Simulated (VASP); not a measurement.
# Hf6TaO16 (a cell with a defect) in VASP: notebook

Hf6TaO16 (a cell with a defect) is run at these levels: PBE, LDA; tasks: single point.

Program: VASP 6.6.1. These are calculated values, not measurements. Logs are shortened: lines on timing, memory, paths and dates and some standing lists are left out, and cuts for length are marked.

## 1. The cell of the first run

The cell holds a defect, 23 atoms: a = 7.192 Å, b = 7.352 Å, c = 7.330 Å, α = 58.66°, β = 60.82°, γ = 60.52°.

## 2. Single point, PBE

The input, INCAR:

```
PREC = Accurate
ENCUT = 520
EDIFF = 1E-6
ISMEAR = -1
SIGMA = 0.01
LREAL = False
LASPH = True
NELM = 120
ALGO = Normal
ISIF = 2
LWAVE = False
LCHARG = True
GGA = PE
LELF = True
LVHAR = True
NBANDS = 100
NELECT = 170.0
GGA_COMPAT = False
```

The input, KPOINTS:

```
Automatic mesh
0
Gamma
  1 1 1
```

The input, POSCAR:

```
Hf6TaO16
1.0
    0.0000000000      5.0697034780      5.1017273329
    5.2943205230      0.0000000000      5.1017273329
    5.2943205230      5.0697034780      0.0000000000
Hf Ta O
6 1 16
Direct
    0.2359871506      0.0199165784      0.0101015169
    0.7757737217      0.9711507576      0.4880470545
    0.2286653595      0.0215907812      0.4971801807
    0.7137707457      0.5401710630      0.0131472584
    0.2406068284      0.4889145683      0.4802465054
    0.7515589943      1.0012568350      0.9640544664
    0.2805666725      0.4652351419      0.9906641100
    0.0249328529      0.3185457382      0.0748701322
    0.5366105698      0.8802034390      0.5081952501
    0.3579334979      0.4095773488      0.7240683116
    0.9106851066      0.9766275882      0.1499952088
    0.1607283932      0.3673672986      0.3234414030
    0.5775526257      0.9108552522      0.8336413638
    0.3426638633      0.6574583922      0.1151311010
    0.8665975361      0.1051487889      0.6242990478
    0.1488630563      0.8476960803      0.3954155335
    0.6020323006      0.3637696407      0.9309478688
    0.4036063380      0.0850563896      0.1325088476
    0.9062046570      0.6010857101      0.6793364594
    0.1746623144      0.1708227163      0.7128932586
    0.7415240916      0.6883986685      0.1555432077
    0.1357928518      0.7694198452      0.8348839051
    0.5808736411      0.2993566199      0.3532321071
```

Potentials or basis: VASP PAW PBE potentials, release 64 (Hf_pv, Ta_pv, O).

The run is started by

```
$ cat potpaw_PBE.64/Hf_pv/POTCAR potpaw_PBE.64/Ta_pv/POTCAR potpaw_PBE.64/O/POTCAR > POTCAR
$ mpirun -np 1 vasp_gam > vasp.out
```

OUTCAR:

```text
PREC = Accurate
   ENCUT = 520
   EDIFF = 1E-6
   ISMEAR = -1
   LREAL = False
   LASPH = True
   NELM = 120
   ISIF = 2
   GGA = PE
   NELECT = 170.0

 ion  position               nearest neighbor table
   1  0.236  0.020  0.010-  20 2.03  13 2.10   8 2.11  18 2.13  11 2.16  14 2.17  16 2.30  10 2.79
                             7 3.37   2 3.45   6 3.49   4 3.51   3 3.55   5 3.61   5 3.62   6 3.73
   2  0.776  0.971  0.488-   9 2.05  23 2.07  13 2.14  11 2.16  15 2.17  16 2.23  19 2.25   1 3.45
                             4 3.48   5 3.48   3 3.49   6 3.53   3 3.74   4 3.79   6 3.82   5 3.86
   3  0.229  0.022  0.497-   9 1.95  12 2.08  20 2.15  16 2.16  15 2.16  22 2.20  18 2.22   5 3.42
                             7 3.44   6 3.47   2 3.49   1 3.55   2 3.74   1 3.78
   4  0.714  0.540  0.013-  21 1.98  19 2.07   8 2.12  14 2.21  17 2.24  23 2.24  13 2.24   6 3.35
                             5 3.46   2 3.48   1 3.51   7 3.51   2 3.79   1 3.82
   5  0.241  0.489  0.480-  10 2.04  19 2.11  23 2.14  12 2.16  20 2.18  16 2.18  14 2.18   3 3.42
                             4 3.46   2 3.48   7 3.55   1 3.61   1 3.62   2 3.86
   6  0.752  0.001  0.964-  21 1.99  15 2.03  11 2.06  18 2.10  17 2.25  13 2.36  22 2.44   4 3.35
                             7 3.44   3 3.47   1 3.49   2 3.53   1 3.73   2 3.82
   7  0.281  0.465  0.991-  22 1.90  17 1.94  10 1.96  12 1.99   8 2.25  18 2.26  14 2.32   1 3.37
                             3 3.44   6 3.44   4 3.51   5 3.55
   8  0.025  0.319  0.075-   1 2.11   4 2.12   7 2.25
   9  0.537  0.880  0.508-   3 1.95   2 2.05
  10  0.358  0.410  0.724-   7 1.96   5 2.04   1 2.79
  11  0.911  0.977  0.150-   6 2.06   2 2.16   1 2.16
  12  0.161  0.367  0.323-   7 1.99   3 2.08   5 2.16
  13  0.578  0.911  0.834-   1 2.10   2 2.14   4 2.24   6 2.36
  14  0.343  0.657  0.115-   1 2.17   5 2.18   4 2.21   7 2.32
  15  0.867  0.105  0.624-   6 2.03   3 2.16   2 2.17
  16  0.149  0.848  0.395-   3 2.16   5 2.18   2 2.23   1 2.30
  17  0.602  0.364  0.931-   7 1.94   4 2.24   6 2.25
  18  0.404  0.085  0.133-   6 2.10   1 2.13   3 2.22   7 2.26
  19  0.906  0.601  0.679-   4 2.07   5 2.11   2 2.25
  20  0.175  0.171  0.713-   1 2.03   3 2.15   5 2.18
  21  0.742  0.688  0.156-   4 1.98   6 1.99
  22  0.136  0.769  0.835-   7 1.90   3 2.20   6 2.44
  23  0.581  0.299  0.353-   2 2.07   5 2.14   4 2.24

  LATTYP: Found a face centered orthorhombic cell.
 ALAT       =    10.1394069560
 B/A-ratio  =     1.0063167116
 C/A-ratio  =     1.0443057559

  Lattice vectors:

 A1 = (  -5.2943205230,   0.0000000000,  -5.1017273329)
 A2 = (  -5.2943205230,   5.0697034780,   0.0000000000)
 A3 = (   0.0000000000,   5.0697034780,  -5.1017273329)

Analysis of symmetry for initial positions (statically):
=====================================================================
 Subroutine PRICEL returns:
 Original cell was already a primitive cell.

 Routine SETGRP: Setting up the symmetry group for a
 face centered orthorhombic supercell.

[... 149 lines left out ...]
   EMIN   =  10.00;   EMAX   =-10.00  energy-range for DOS
   EFERMI =   0.00;   METHOD = LEGACY
   ISMEAR =    -1;   SIGMA  =   0.01  broadening in eV -4-tet -1-fermi 0-gaus
   EFERMI_NEDOS =   21; number of points for ismear=-14 and -15
   IALGO  =     38    algorithm
   IMIX   =      4    mixing-type and parameters
     AMIX     =   0.40;   BMIX     =  1.00
     AMIX_MAG =   1.60;   BMIX_MAG =  1.00
  volume/ion in A,a.u.               =      11.91        80.35
  Fermi-wavevector in a.u.,A,eV,Ry     =   1.396511  2.639024 26.534679  1.950244
  Thomas-Fermi vector in A             =   2.519858
   LORBIT       =      0    0 simple, 1 ext, 2 COOP (PROOUT), +10 PAW based schemes
   GGA     = PE    functional components
   LHFCALC =     F    Hartree Fock is set to
   AEXX    =    0.0000 exact exchange contribution
   IVDW    =     0    specifies the selected vdW correction
   LEPSILON=     F    determine dielectric tensor
   LRPA    =     F    only Hartree local field effects (RPA)
 non-spin polarized calculation
  energy-cutoff  :      520.00
  volume of cell :      273.87
 maximum number of plane-waves:      3694
 NGX is ok and might be reduce to    54
   NGX = 27   NGY = 27   NGZ = 27

 number of electron     170.0000000 magnetization

 Free energy of the ion-electron system (eV)
  ---------------------------------------------------
  ext. energy  EPLUGINS =         0.00000000
  ---------------------------------------------------
  free energy    TOTEN  =      -211.86230379 eV

  energy without entropy =     -211.86230379  energy(sigma->0) =     -211.86230379

 E-fermi :   3.0358     XC(G=0): -11.1923

 val. band max:        2.6722021946   @ k =   0.0000   0.0000   0.0000
 cond. band min:       6.5954209933   @ k =   0.0000   0.0000   0.0000
 fundamental gap:      3.9232187988
 Fermi energy:         3.0357798077

 k-point     1 :       0.0000    0.0000    0.0000
  band No.  band energies     occupation
      1     -31.9680      2.00000
      2     -31.8939      2.00000
      3     -31.8457      2.00000
      4     -27.2492      2.00000
      5     -27.2288      2.00000
      6     -27.1710      2.00000
[... 89 lines left out ...]
     96       8.2352      0.00000
     97       8.2905      0.00000
 [bands above 97 left out]

------------------------ aborting loop because EDIFF is reached ----------------------------------------

  FORCE on cell =-STRESS in cart. coord.  units (eV):
  Direction    XX          YY          ZZ          XY          YZ          ZX
  --------------------------------------------------------------------------------------
  -------------------------------------------------------------------------------------
  Total       25.5703374     20.8377360     26.1896741     -1.6823642     -0.3322338     -0.1586264
  in kB      149.5915328    121.9048782    153.2147752     -9.8421634     -1.9436335     -0.9279957
  external PRESSURE =     141.5703954 kB  Pullay stress =       0.0000000 kB

 VOLUME and BASIS-vectors are now :
 -----------------------------------------------------------------------------
  energy-cutoff  :      520.00
  volume of cell :      273.87
      direct lattice vectors                 reciprocal lattice vectors
     0.000000000  5.069703478  5.101727333    -0.094440825  0.098625098  0.098006022
     5.294320523  0.000000000  5.101727333     0.094440825 -0.098625098  0.098006022
     5.294320523  5.069703478  0.000000000     0.094440825  0.098625098 -0.098006022

 POSITION                                       TOTAL-FORCE (eV/Angst)
 -----------------------------------------------------------------------------------
      0.15893      1.24760      1.30555         0.072254      0.195463      0.353220
      7.72546      6.40720      8.91233        -0.079760      0.059024      0.261314
      2.74654      3.67982      1.27674        -0.296450     -0.173037      0.298965
      2.92944      3.68526      6.39727        -0.060779     -0.144965      0.177737
      5.13105      3.65451      3.72182        -0.259733     -0.113396      0.216636
      5.11067      8.69765      3.84066        -0.173928     -0.016650      0.361406
[... 15 lines left out ...]
      8.49370      4.92104      4.61815         0.055465     -0.174180      0.056017
      3.45501      4.73564      4.49069         0.014604     -0.039560      0.021969
 -----------------------------------------------------------------------------------
    total drift:                                0.000104      0.000661      0.000295

  FREE ENERGIE OF THE ION-ELECTRON SYSTEM (eV)
  ---------------------------------------------------
  free  energy   TOTEN  =      -211.8623037918 eV

  energy  without entropy=     -211.8623037918  energy(sigma->0) =     -211.86230379
```

OSZICAR:

```text
N       E                     dE             d eps       ncg     rms          rms(c)
DAV:   1     0.183135034256E+04    0.18314E+04   -0.11160E+05   200   0.181E+03
DAV:   2    -0.847198238867E+02   -0.19161E+04   -0.18554E+04   260   0.500E+02
DAV:   3    -0.253976923609E+03   -0.16926E+03   -0.16818E+03   232   0.137E+02
DAV:   4    -0.257811246958E+03   -0.38343E+01   -0.38232E+01   240   0.222E+01
DAV:   5    -0.257886797209E+03   -0.75550E-01   -0.75448E-01   232   0.302E+00    0.139E+02
DAV:   6    -0.212380298141E+03    0.45506E+02   -0.26717E+02   208   0.492E+01    0.116E+02
DAV:   7    -0.211967027055E+03    0.41327E+00   -0.15595E+01   240   0.143E+01    0.718E+01
DAV:   8    -0.211994307511E+03   -0.27280E-01   -0.20946E+00   264   0.590E+00    0.176E+01
DAV:   9    -0.211861214499E+03    0.13309E+00   -0.61907E-01   232   0.314E+00    0.362E+00
DAV:  10    -0.211862106006E+03   -0.89151E-03   -0.62617E-02   240   0.905E-01    0.116E+00
DAV:  11    -0.211861553305E+03    0.55270E-03   -0.14960E-02   232   0.519E-01    0.311E-01
DAV:  12    -0.211862049675E+03   -0.49637E-03   -0.21320E-03   248   0.189E-01    0.108E-01
DAV:  13    -0.211862219976E+03   -0.17030E-03   -0.27839E-04   248   0.689E-02    0.596E-02
DAV:  14    -0.211862293162E+03   -0.73186E-04   -0.83459E-05   224   0.345E-02    0.245E-02
DAV:  15    -0.211862299808E+03   -0.66460E-05   -0.15482E-05   272   0.169E-02    0.184E-02
DAV:  16    -0.211862303240E+03   -0.34322E-05   -0.46637E-06   208   0.904E-03    0.616E-03
DAV:  17    -0.211862303792E+03   -0.55170E-06   -0.13371E-06   152   0.467E-03
   1 F= -.21186230E+03 E0= -.21186230E+03  d E =-.164507E-15
```

stdout:

```text
POSCAR found type information on POSCAR HfTaO
 POSCAR found :  3 types and      23 ions
 scaLAPACK will be used
 -----------------------------------------------------------------------------
|                                                                             |
|                                                                             |
|     You have a (more or less) 'large supercell' and for larger cells it     |
|     might be more efficient to use real-space projection operators.         |
|     Therefore, try LREAL= Auto in the INCAR file.                           |
|     Mind: For very accurate calculation, you might also keep the            |
|     reciprocal projection scheme (i.e. LREAL=.FALSE.).                      |
|                                                                             |
 -----------------------------------------------------------------------------

 LDA part: xc-table for (Slater+PW92), standard interpolation
 POSCAR, INCAR and KPOINTS ok, starting setup
 FFT: planning ... GRIDC
 FFT: planning ... GRID_SOFT
 FFT: planning ... GRID
 WAVECAR not read
 entering main loop
 the old and the new charge density differ
 old charge density:   167.00000 new  170.00000
    0.139E+02
```

Wall time 1.9 min (1 thread of Intel Xeon (Emerald Rapids), shared host); peak memory 0.4 GiB.

What came out:

- Free energy: -211.8623 eV
- Largest force: 0.476 eV/Å

Forces in eV/Å, atoms in the order of the input:
```
Hf   0.072  0.195  0.353
Hf  -0.080  0.059  0.261
Hf  -0.296 -0.173  0.299
Hf  -0.061 -0.145  0.178
Hf  -0.260 -0.113  0.217
Hf  -0.174 -0.017  0.361
Ta   0.161 -0.035  0.191
O    0.017 -0.038 -0.101
O    0.391 -0.097  0.092
O   -0.118 -0.250 -0.321
O   -0.081 -0.021 -0.073
O    0.034  0.473 -0.031
O    0.059  0.072 -0.295
O    0.106 -0.074 -0.008
O    0.005  0.097 -0.303
O   -0.007 -0.065 -0.099
O    0.049  0.393 -0.141
O   -0.031 -0.180 -0.279
O    0.115  0.010  0.080
O   -0.042  0.216 -0.301
O    0.070 -0.094 -0.158
O    0.055 -0.174  0.056
O    0.015 -0.040  0.022
```

Caveat: the k points lie up to 1.06 Å⁻¹ apart, too coarse for converged energies, forces and pressures; the cell carries a net charge on a neutralising background, which shifts energy and pressure; the cell is charged against a uniform background, so pressure and absolute levels hang on convention; spin-orbit coupling is left out, which moves the levels of the heavy elements.

## 3. Single point, PBE

The input, INCAR:

```
PREC = Accurate
ENCUT = 520
EDIFF = 1E-6
ISMEAR = 0
SIGMA = 0.01
LREAL = F
LASPH = T
NELM = 120
ALGO = Normal
ISIF = 2
LWAVE = F
LCHARG = T
GGA = PE
LELF = T
LVHAR = T
NBANDS = 100
NELECT = 170.0
GGA_COMPAT = F
```

The input, KPOINTS:

```
Automatic mesh
0
Gamma
  1 1 1
  0.25 0.25 0.25
```

POSCAR, as its differences from that of step 2:

```diff
@@ -2,5 +2,5 @@
 1.0
-    0.0000000000      5.0697034780      5.1017273329
-    5.2943205230      0.0000000000      5.1017273329
-    5.2943205230      5.0697034780      0.0000000000
+    0.0000000000      5.0697034800      5.1017273300
+    5.2943205200      0.0000000000      5.1017273300
+    5.2943205200      5.0697034800      0.0000000000
 Hf Ta O
```

Potentials or basis: VASP PAW PBE potentials, release 64 (Hf_pv, Ta_pv, O).

The run is started by

```
$ cat potpaw_PBE.64/Hf_pv/POTCAR potpaw_PBE.64/Ta_pv/POTCAR potpaw_PBE.64/O/POTCAR > POTCAR
$ mpirun -np 1 vasp_std > vasp.out
```

OUTCAR:

```text
PREC = Accurate
   ENCUT = 520
   EDIFF = 1E-6
   ISMEAR = 0
   LREAL = F
   LASPH = T
   NELM = 120
   ISIF = 2
   GGA = PE
   NELECT = 170.0

 ion  position               nearest neighbor table
   1  0.236  0.020  0.010-  20 2.03  13 2.10   8 2.11  18 2.13  11 2.16  14 2.17  16 2.30  10 2.79
                             7 3.37   2 3.45   6 3.49   4 3.51   3 3.55   5 3.61   5 3.62   6 3.73
   2  0.776  0.971  0.488-   9 2.05  23 2.07  13 2.14  11 2.16  15 2.17  16 2.23  19 2.25   1 3.45
                             4 3.48   5 3.48   3 3.49   6 3.53   3 3.74   4 3.79   6 3.82   5 3.86
   3  0.229  0.022  0.497-   9 1.95  12 2.08  20 2.15  16 2.16  15 2.16  22 2.20  18 2.22   5 3.42
                             7 3.44   6 3.47   2 3.49   1 3.55   2 3.74   1 3.78
   4  0.714  0.540  0.013-  21 1.98  19 2.07   8 2.12  14 2.21  17 2.24  23 2.24  13 2.24   6 3.35
                             5 3.46   2 3.48   1 3.51   7 3.51   2 3.79   1 3.82
   5  0.241  0.489  0.480-  10 2.04  19 2.11  23 2.14  12 2.16  20 2.18  16 2.18  14 2.18   3 3.42
                             4 3.46   2 3.48   7 3.55   1 3.61   1 3.62   2 3.86
   6  0.752  0.001  0.964-  21 1.99  15 2.03  11 2.06  18 2.10  17 2.25  13 2.36  22 2.44   4 3.35
                             7 3.44   3 3.47   1 3.49   2 3.53   1 3.73   2 3.82
   7  0.281  0.465  0.991-  22 1.90  17 1.94  10 1.96  12 1.99   8 2.25  18 2.26  14 2.32   1 3.37
[... 630 lines left out ...]
     97       8.4091      0.00000
 [bands above 97 left out]

------------------------ aborting loop because EDIFF is reached ----------------------------------------

  FORCE on cell =-STRESS in cart. coord.  units (eV):
  Direction    XX          YY          ZZ          XY          YZ          ZX
  --------------------------------------------------------------------------------------
  -------------------------------------------------------------------------------------
  Total       25.7078467     20.8700814     25.4838948     -1.2240886     -0.0061174     -0.1302906
  in kB      150.3959895    122.0941052    149.0858269     -7.1611606     -0.0357881     -0.7622260
  external PRESSURE =     140.5253072 kB  Pullay stress =       0.0000000 kB

 VOLUME and BASIS-vectors are now :
 -----------------------------------------------------------------------------
  energy-cutoff  :      520.00
  volume of cell :      273.87
      direct lattice vectors                 reciprocal lattice vectors
     0.000000000  5.069703480  5.101727330    -0.094440825  0.098625097  0.098006022
     5.294320520  0.000000000  5.101727330     0.094440825 -0.098625097  0.098006022
     5.294320520  5.069703480  0.000000000     0.094440825  0.098625097 -0.098006022

 POSITION                                       TOTAL-FORCE (eV/Angst)
 -----------------------------------------------------------------------------------
      0.15893      1.24760      1.30555         0.142921      0.115434      0.054132
      7.72546      6.40720      8.91233        -0.038103      0.005642     -0.054530
      2.74654      3.67982      1.27674        -0.207185     -0.074461      0.110257
      2.92944      3.68526      6.39727        -0.065824      0.001903     -0.111238
      5.13105      3.65451      3.72182        -0.163077      0.087648     -0.124716
      5.11067      8.69765      3.84066        -0.082084      0.099241      0.118006
[... 15 lines left out ...]
      8.49370      4.92104      4.61815         0.189541     -0.219342      0.087597
      3.45501      4.73564      4.49069         0.063469      0.002247      0.184490
 -----------------------------------------------------------------------------------
    total drift:                                0.000072      0.000628      0.000259

  FREE ENERGIE OF THE ION-ELECTRON SYSTEM (eV)
  ---------------------------------------------------
  free  energy   TOTEN  =      -212.1562446416 eV

  energy  without entropy=     -212.1562446416  energy(sigma->0) =     -212.15624464
```

It took 4.2 min on 1 thread of Intel Xeon (Emerald Rapids), shared host; peak memory 0.46 GiB.

What came out:

- Free energy: -212.1562 eV
- Largest force: 0.327 eV/Å

Forces in eV/Å, atoms in the order of the input:
```
Hf   0.143  0.115  0.054
Hf  -0.038  0.006 -0.055
Hf  -0.207 -0.074  0.110
Hf  -0.066  0.002 -0.111
Hf  -0.163  0.088 -0.125
Hf  -0.082  0.099  0.118
Ta  -0.147  0.079 -0.107
O    0.017 -0.066  0.020
O    0.217 -0.060  0.100
O   -0.111 -0.253 -0.165
O   -0.003 -0.029  0.028
O    0.166  0.253 -0.071
O   -0.025  0.048 -0.052
O    0.073 -0.076  0.087
O   -0.016  0.023 -0.136
O   -0.013  0.016  0.007
O   -0.021  0.318  0.071
O   -0.006 -0.152 -0.118
O    0.105 -0.145  0.232
O   -0.073  0.163 -0.119
O   -0.002 -0.137 -0.041
O    0.190 -0.219  0.088
O    0.063  0.002  0.184
```

Levels at points of the mesh, in eV from the Fermi level:
| k point | band 81 | band 82 | band 83 | band 84 | band 85 | band 86 | band 87 | band 88 | band 89 | band 90 |
| --- | --- | --- | --- | --- | --- | --- | --- | --- | --- | --- |
| (0.25, 0.25, 0.25) | -0.64 | -0.56 | -0.36 | -0.23 | -0.15 | 3.75 | 3.91 | 4.33 | 4.49 | 4.63 |

Caveat: the cell carries a net charge on a neutralising background, which shifts energy and pressure; the cell is charged against a uniform background, so pressure and absolute levels hang on convention; spin-orbit coupling is left out, which moves the levels of the heavy elements.

[end of part 1 of 3]
